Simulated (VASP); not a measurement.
# Li3ClO (Pm-3m) in VASP: further runs, part 2 of 3

VASP 6.6.1. The steps go on from the part before.

## Step 4: Born charges and dielectric tensor, LDA

INCAR

```
PREC = Accurate ; ENCUT = 520
EDIFF = 1E-8 ; ISMEAR = 0
SIGMA = 0.02 ; LREAL = False
LASPH = True ; NELM = 60
ALGO = Fast ; ISIF = 2
LWAVE = False ; LCHARG = False
GGA = CA ; LEPSILON = True
KPAR = 4
```

KPOINTS

```
regular mesh
0
Gamma
  8 8 8
```

POSCAR

```
Li3ClO
1.0
    3.9083370000      0.0000000000      0.0000000000
    0.0000000000      3.9083370000      0.0000000000
    0.0000000000      0.0000000000      3.9083370000
Cl O Li
1 1 3
Direct
    0.0000000000      0.0000000000      0.0000000000
    0.5000000000      0.5000000000      0.5000000000
    0.5000000000      0.5000000000      0.0000000000
    0.5000000000      0.0000000000      0.5000000000
    0.0000000000      0.5000000000      0.5000000000
```

Potentials or basis: VASP PAW LDA potentials, release 64 (Cl, O, Li_sv).

Command:

```bash
cat potpaw_LDA.64/Cl/POTCAR potpaw_LDA.64/O/POTCAR potpaw_LDA.64/Li_sv/POTCAR > POTCAR
mpirun -np 4 vasp_std > vasp.out
```

OUTCAR:

```text
PREC = Accurate
   ENCUT = 520
   EDIFF = 1E-8
   ISMEAR = 0
   LREAL = False
   LASPH = True
   NELM = 60
   ISIF = 2
   GGA = CA
   LEPSILON = True

 ion  position               nearest neighbor table
   1  0.000  0.000  0.000-
   2  0.500  0.500  0.500-   3 1.95   4 1.95   5 1.95   3 1.95   4 1.95   5 1.95
   3  0.500  0.500  0.000-   2 1.95   2 1.95
   4  0.500  0.000  0.500-   2 1.95   2 1.95
   5  0.000  0.500  0.500-   2 1.95   2 1.95

  LATTYP: Found a simple cubic cell.
 ALAT       =     3.9083370000

  Lattice vectors:

 A1 = (   3.9083370000,   0.0000000000,   0.0000000000)
 A2 = (   0.0000000000,   3.9083370000,   0.0000000000)
 A3 = (   0.0000000000,   0.0000000000,   3.9083370000)

Analysis of symmetry for initial positions (statically):
=====================================================================
 Subroutine PRICEL returns:
 Original cell was already a primitive cell.

 Routine SETGRP: Setting up the symmetry group for a
 simple cubic supercell.

 Subroutine GETGRP returns: Found 48 space group operations
 (whereof 48 operations were pure point group operations)
 out of a pool of 48 trial point group operations.

The static configuration has the point symmetry O_h .

Analysis of symmetry for dynamics (positions and initial velocities):
=====================================================================
 Subroutine PRICEL returns:
 Original cell was already a primitive cell.

 Routine SETGRP: Setting up the symmetry group for a
 simple cubic supercell.

 Subroutine GETGRP returns: Found 48 space group operations
 (whereof 48 operations were pure point group operations)
 out of a pool of 48 trial point group operations.

The dynamic configuration has the point symmetry O_h .

 Subroutine INISYM returns: Found 48 space group operations
 (whereof 48 operations are pure point group operations),
 and found     1 'primitive' translations

----------------------------------------------------------------------------------------

                                     Primitive cell

  volume of cell :      59.7002

  direct lattice vectors                    reciprocal lattice vectors
     3.908337000  0.000000000  0.000000000     0.255863299  0.000000000  0.000000000
     0.000000000  3.908337000  0.000000000     0.000000000  0.255863299  0.000000000
     0.000000000  0.000000000  3.908337000     0.000000000  0.000000000  0.255863299

  length of vectors
     3.908337000  3.908337000  3.908337000     0.255863299  0.255863299  0.255863299

  position of ions in fractional coordinates (direct lattice)
     0.000000000  0.000000000  0.000000000
     0.500000000  0.500000000  0.500000000
     0.500000000  0.500000000  0.000000000
     0.500000000  0.000000000  0.500000000
     0.000000000  0.500000000  0.500000000

[... 567 lines left out ...]
  -------------------------------------------------------------------------------------
  Total       -2.0589589     -2.0589589     -2.0589589     -0.0000000      0.0000000     -0.0000000
  in kB      -55.2563559    -55.2563559    -55.2563559     -0.0000000      0.0000000     -0.0000000
  external PRESSURE =     -55.2563559 kB  Pullay stress =       0.0000000 kB

 VOLUME and BASIS-vectors are now :
 -----------------------------------------------------------------------------
  energy-cutoff  :      520.00
  volume of cell :       59.70
      direct lattice vectors                 reciprocal lattice vectors
     3.908337000  0.000000000  0.000000000     0.255863299  0.000000000  0.000000000
     0.000000000  3.908337000  0.000000000     0.000000000  0.255863299  0.000000000
     0.000000000  0.000000000  3.908337000     0.000000000  0.000000000  0.255863299

 POSITION                                       TOTAL-FORCE (eV/Angst)
 -----------------------------------------------------------------------------------
      0.00000      0.00000      0.00000         0.000000      0.000000      0.000000
      1.95417      1.95417      1.95417         0.000000      0.000000      0.000000
      1.95417      1.95417      0.00000         0.000000      0.000000      0.000000
      1.95417      0.00000      1.95417         0.000000      0.000000      0.000000
      0.00000      1.95417      1.95417         0.000000      0.000000      0.000000
 -----------------------------------------------------------------------------------
    total drift:                                0.000000      0.000000      0.000000

  FREE ENERGIE OF THE ION-ELECTRON SYSTEM (eV)
  ---------------------------------------------------
  free  energy   TOTEN  =       -23.6280489842 eV

  energy  without entropy=      -23.6280489842  energy(sigma->0) =      -23.62804898

 HEAD OF MICROSCOPIC STATIC DIELECTRIC TENSOR (INDEPENDENT PARTICLE, excluding Hartree and local field effects)
 ------------------------------------------------------
           3.449548     0.000000    -0.000000
           0.000000     3.449548     0.000000
          -0.000000     0.000000     3.449548
 ------------------------------------------------------

 Free energy of the ion-electron system (eV)
  ---------------------------------------------------
  ---------------------------------------------------
  free energy    TOTEN  =        -0.39385680 eV

  energy without entropy =       -0.39385680

------------------------ aborting loop because EDIFF is reached ----------------------------------------

--------------------------------------- Ionic step        2  -------------------------------------------

------------------------ aborting loop because EDIFF is reached ----------------------------------------

--------------------------------------- Ionic step        3  -------------------------------------------

 Free energy of the ion-electron system (eV)
  ---------------------------------------------------
  ---------------------------------------------------
  free energy    TOTEN  =        -0.39384311 eV

  energy without entropy =       -0.39384311

------------------------ aborting loop because EDIFF is reached ----------------------------------------

 PIEZOELECTRIC TENSOR FIELD DIRECTION 3  (e Angst)
 -----------------------------------------------------------------------------
     0.00023  0.00000  0.00000           (  0.00000  0.00000  0.00000)
     0.00000  0.00023 -0.00000           (  0.00000  0.00000 -0.00000)
     0.00000 -0.00000 -0.00081           (  0.00000 -0.00000 -0.00001)

 PIEZOELECTRIC TENSOR FIELD DIRECTION 3  (C/m^2)
 -----------------------------------------------------------------------------
     0.00006  0.00000  0.00000
     0.00000  0.00006 -0.00000
     0.00000 -0.00000 -0.00022

 MACROSCOPIC STATIC DIELECTRIC TENSOR (including local field effects in DFT)
 ------------------------------------------------------
           3.207015     0.000000     0.000000
           0.000000     3.207015    -0.000000
          -0.000000    -0.000000     3.207015
 ------------------------------------------------------

 PIEZOELECTRIC TENSOR (including local field effects)  for field in x, y, z        (e  Angst)
          XX          YY          ZZ          XY          YZ          ZX
  --------------------------------------------------------------------------------
  x     0.00000     0.00000     0.00000     0.00000     0.00000     0.00000
  y     0.00000     0.00000     0.00000     0.00000     0.00000     0.00000
  z     0.00000     0.00000     0.00000     0.00000     0.00000     0.00000

 PIEZOELECTRIC TENSOR (including local field effects)  for field in x, y, z        (C/m^2)
          XX          YY          ZZ          XY          YZ          ZX
  --------------------------------------------------------------------------------
  x     0.00000     0.00000     0.00000     0.00000     0.00000     0.00000
  y     0.00000     0.00000     0.00000     0.00000     0.00000     0.00000
  z     0.00000     0.00000     0.00000     0.00000     0.00000     0.00000

 BORN EFFECTIVE CHARGES (including local field effects) (in |e|, cummulative output)
 ---------------------------------------------------------------------------------
 ion    1
    1    -1.28600     0.00000    -0.00000
    2     0.00000    -1.28600    -0.00000
    3     0.00000     0.00000    -1.28600
 ion    2
    1    -2.01458     0.00000     0.00000
    2    -0.00000    -2.01458     0.00000
    3    -0.00000    -0.00000    -2.01458
 ion    3
    1     1.14572    -0.00000    -0.00000
    2    -0.00000     1.14572    -0.00000
    3     0.00000    -0.00000     1.00913
 ion    4
    1     1.14572    -0.00000    -0.00000
    2     0.00000     1.00913     0.00000
    3    -0.00000    -0.00000     1.14572
 ion    5
    1     1.00913    -0.00000     0.00000
    2     0.00000     1.14572    -0.00000
    3    -0.00000    -0.00000     1.14572
```

OSZICAR:

```text
N       E                     dE             d eps       ncg     rms          rms(c)
DAV:   1     0.131970084801E+03    0.13197E+03   -0.10910E+04  1050   0.150E+03
DAV:   2    -0.122969327918E+02   -0.14427E+03   -0.14112E+03  1309   0.337E+02
[... 12 lines left out ...]
RMM:   7    -0.393769505930E+00   -0.42489E-03   -0.62206E-04  5122   0.867E-02    0.814E-03
RMM:   8    -0.393791265533E+00   -0.21760E-04   -0.31902E-04  5107   0.469E-02    0.530E-03
RMM:   9    -0.393823302694E+00   -0.32037E-04   -0.20294E-04  5244   0.258E-02    0.221E-03
RMM:  10    -0.393846246050E+00   -0.22943E-04   -0.18104E-04  5365   0.143E-02    0.119E-03
RMM:  11    -0.393849081750E+00   -0.28357E-05   -0.94043E-05  5520   0.697E-03    0.116E-03
RMM:  12    -0.393844032253E+00    0.50495E-05   -0.42160E-05  4987   0.395E-03    0.115E-03
RMM:  13    -0.393843111837E+00    0.92042E-06   -0.20865E-05  5277   0.206E-03    0.137E-03
```

stdout:

```text
POSCAR found type information on POSCAR ClO Li
 POSCAR found :  3 types and       5 ions
 scaLAPACK will be used
 LDA part: xc-table for (Slater(with rela. corr.)+CA(PZ))
 , standard interpolation
 POSCAR, INCAR and KPOINTS ok, starting setup
 FFT: planning ... GRIDC
 FFT: planning ... GRID_SOFT
 FFT: planning ... GRID
 WAVECAR not read
 entering main loop
[... 22 lines left out ...]
 Linear response to external field (no local field effect), progress :
  Direction:   3
 dielectric tensor                  component  3 :     0.040     0.422     3.842
 Linear response to external field, progress :
  Direction:   1
 dielectric tensor                  component  1 :     3.207    -0.041     0.173
 Linear response to external field, progress :
  Direction:   2
 dielectric tensor                  component  2 :    -0.042     3.207     0.173
 Linear response to external field, progress :
  Direction:   3
 dielectric tensor                  component  3 :     0.065     0.066     3.207
 Born effective charges drift removed
```

It took 1.8 min on 4 MPI ranks of Intel Xeon Platinum 8488C (Sapphire Rapids), shared host; peak memory 0.3 GiB.

Results:

- Band gap on the k mesh: 4.59 eV, indirect (least direct gap 4.61 eV)
- Electronic dielectric tensor (diagonal): 3.21
- Born charges (mean of the diagonal): Cl -1.29; O -2.01; Li +1.10 e

Levels at points of the mesh, in eV from the valence-band top:
```csv
k point,band 7,band 8,band 9,band 10,band 11,band 12,band 13,band 14,band 15
"(0.00, 0.00, 0.00)",-2.94,-2.94,-0.52,-0.52,-0.52,4.59,6.91,6.91,11.42
"(0.50, 0.00, 0.00)",-2.31,-2.31,-1.12,-1.12,-1.00,6.29,6.36,8.79,8.79
"(0.50, 0.50, 0.00)",-3.89,-2.09,-0.92,0.00,0.00,4.61,6.66,7.74,7.74
"(0.50, 0.50, 0.50)",-3.54,-3.54,-0.72,-0.72,-0.72,8.46,8.46,8.46,8.69
```

Electronic dielectric tensor:
```
3.21 0.00 0.00
0.00 3.21 0.00
0.00 0.00 3.21
```

Born effective charge tensors (e):
atom 1, Cl
```
-1.29  0.00  0.00
 0.00 -1.29  0.00
 0.00  0.00 -1.29
```
atom 2, O
```
-2.01  0.00  0.00
 0.00 -2.01  0.00
 0.00  0.00 -2.01
```
atom 3, Li
```
1.15 0.00 0.00
0.00 1.15 0.00
0.00 0.00 1.01
```
atom 4, Li
```
1.15 0.00 0.00
0.00 1.01 0.00
0.00 0.00 1.15
```
atom 5, Li
```
1.01 0.00 0.00
0.00 1.15 0.00
0.00 0.00 1.15
```

Caveat: the cutoff is under 1.25 times the usual one of these potentials, so pressure, stress and relaxed cells hold a basis-set (Pulay) error. LDA gaps usually lie below the measured ones, often by a third to a half.

[end of part 2 of 3]
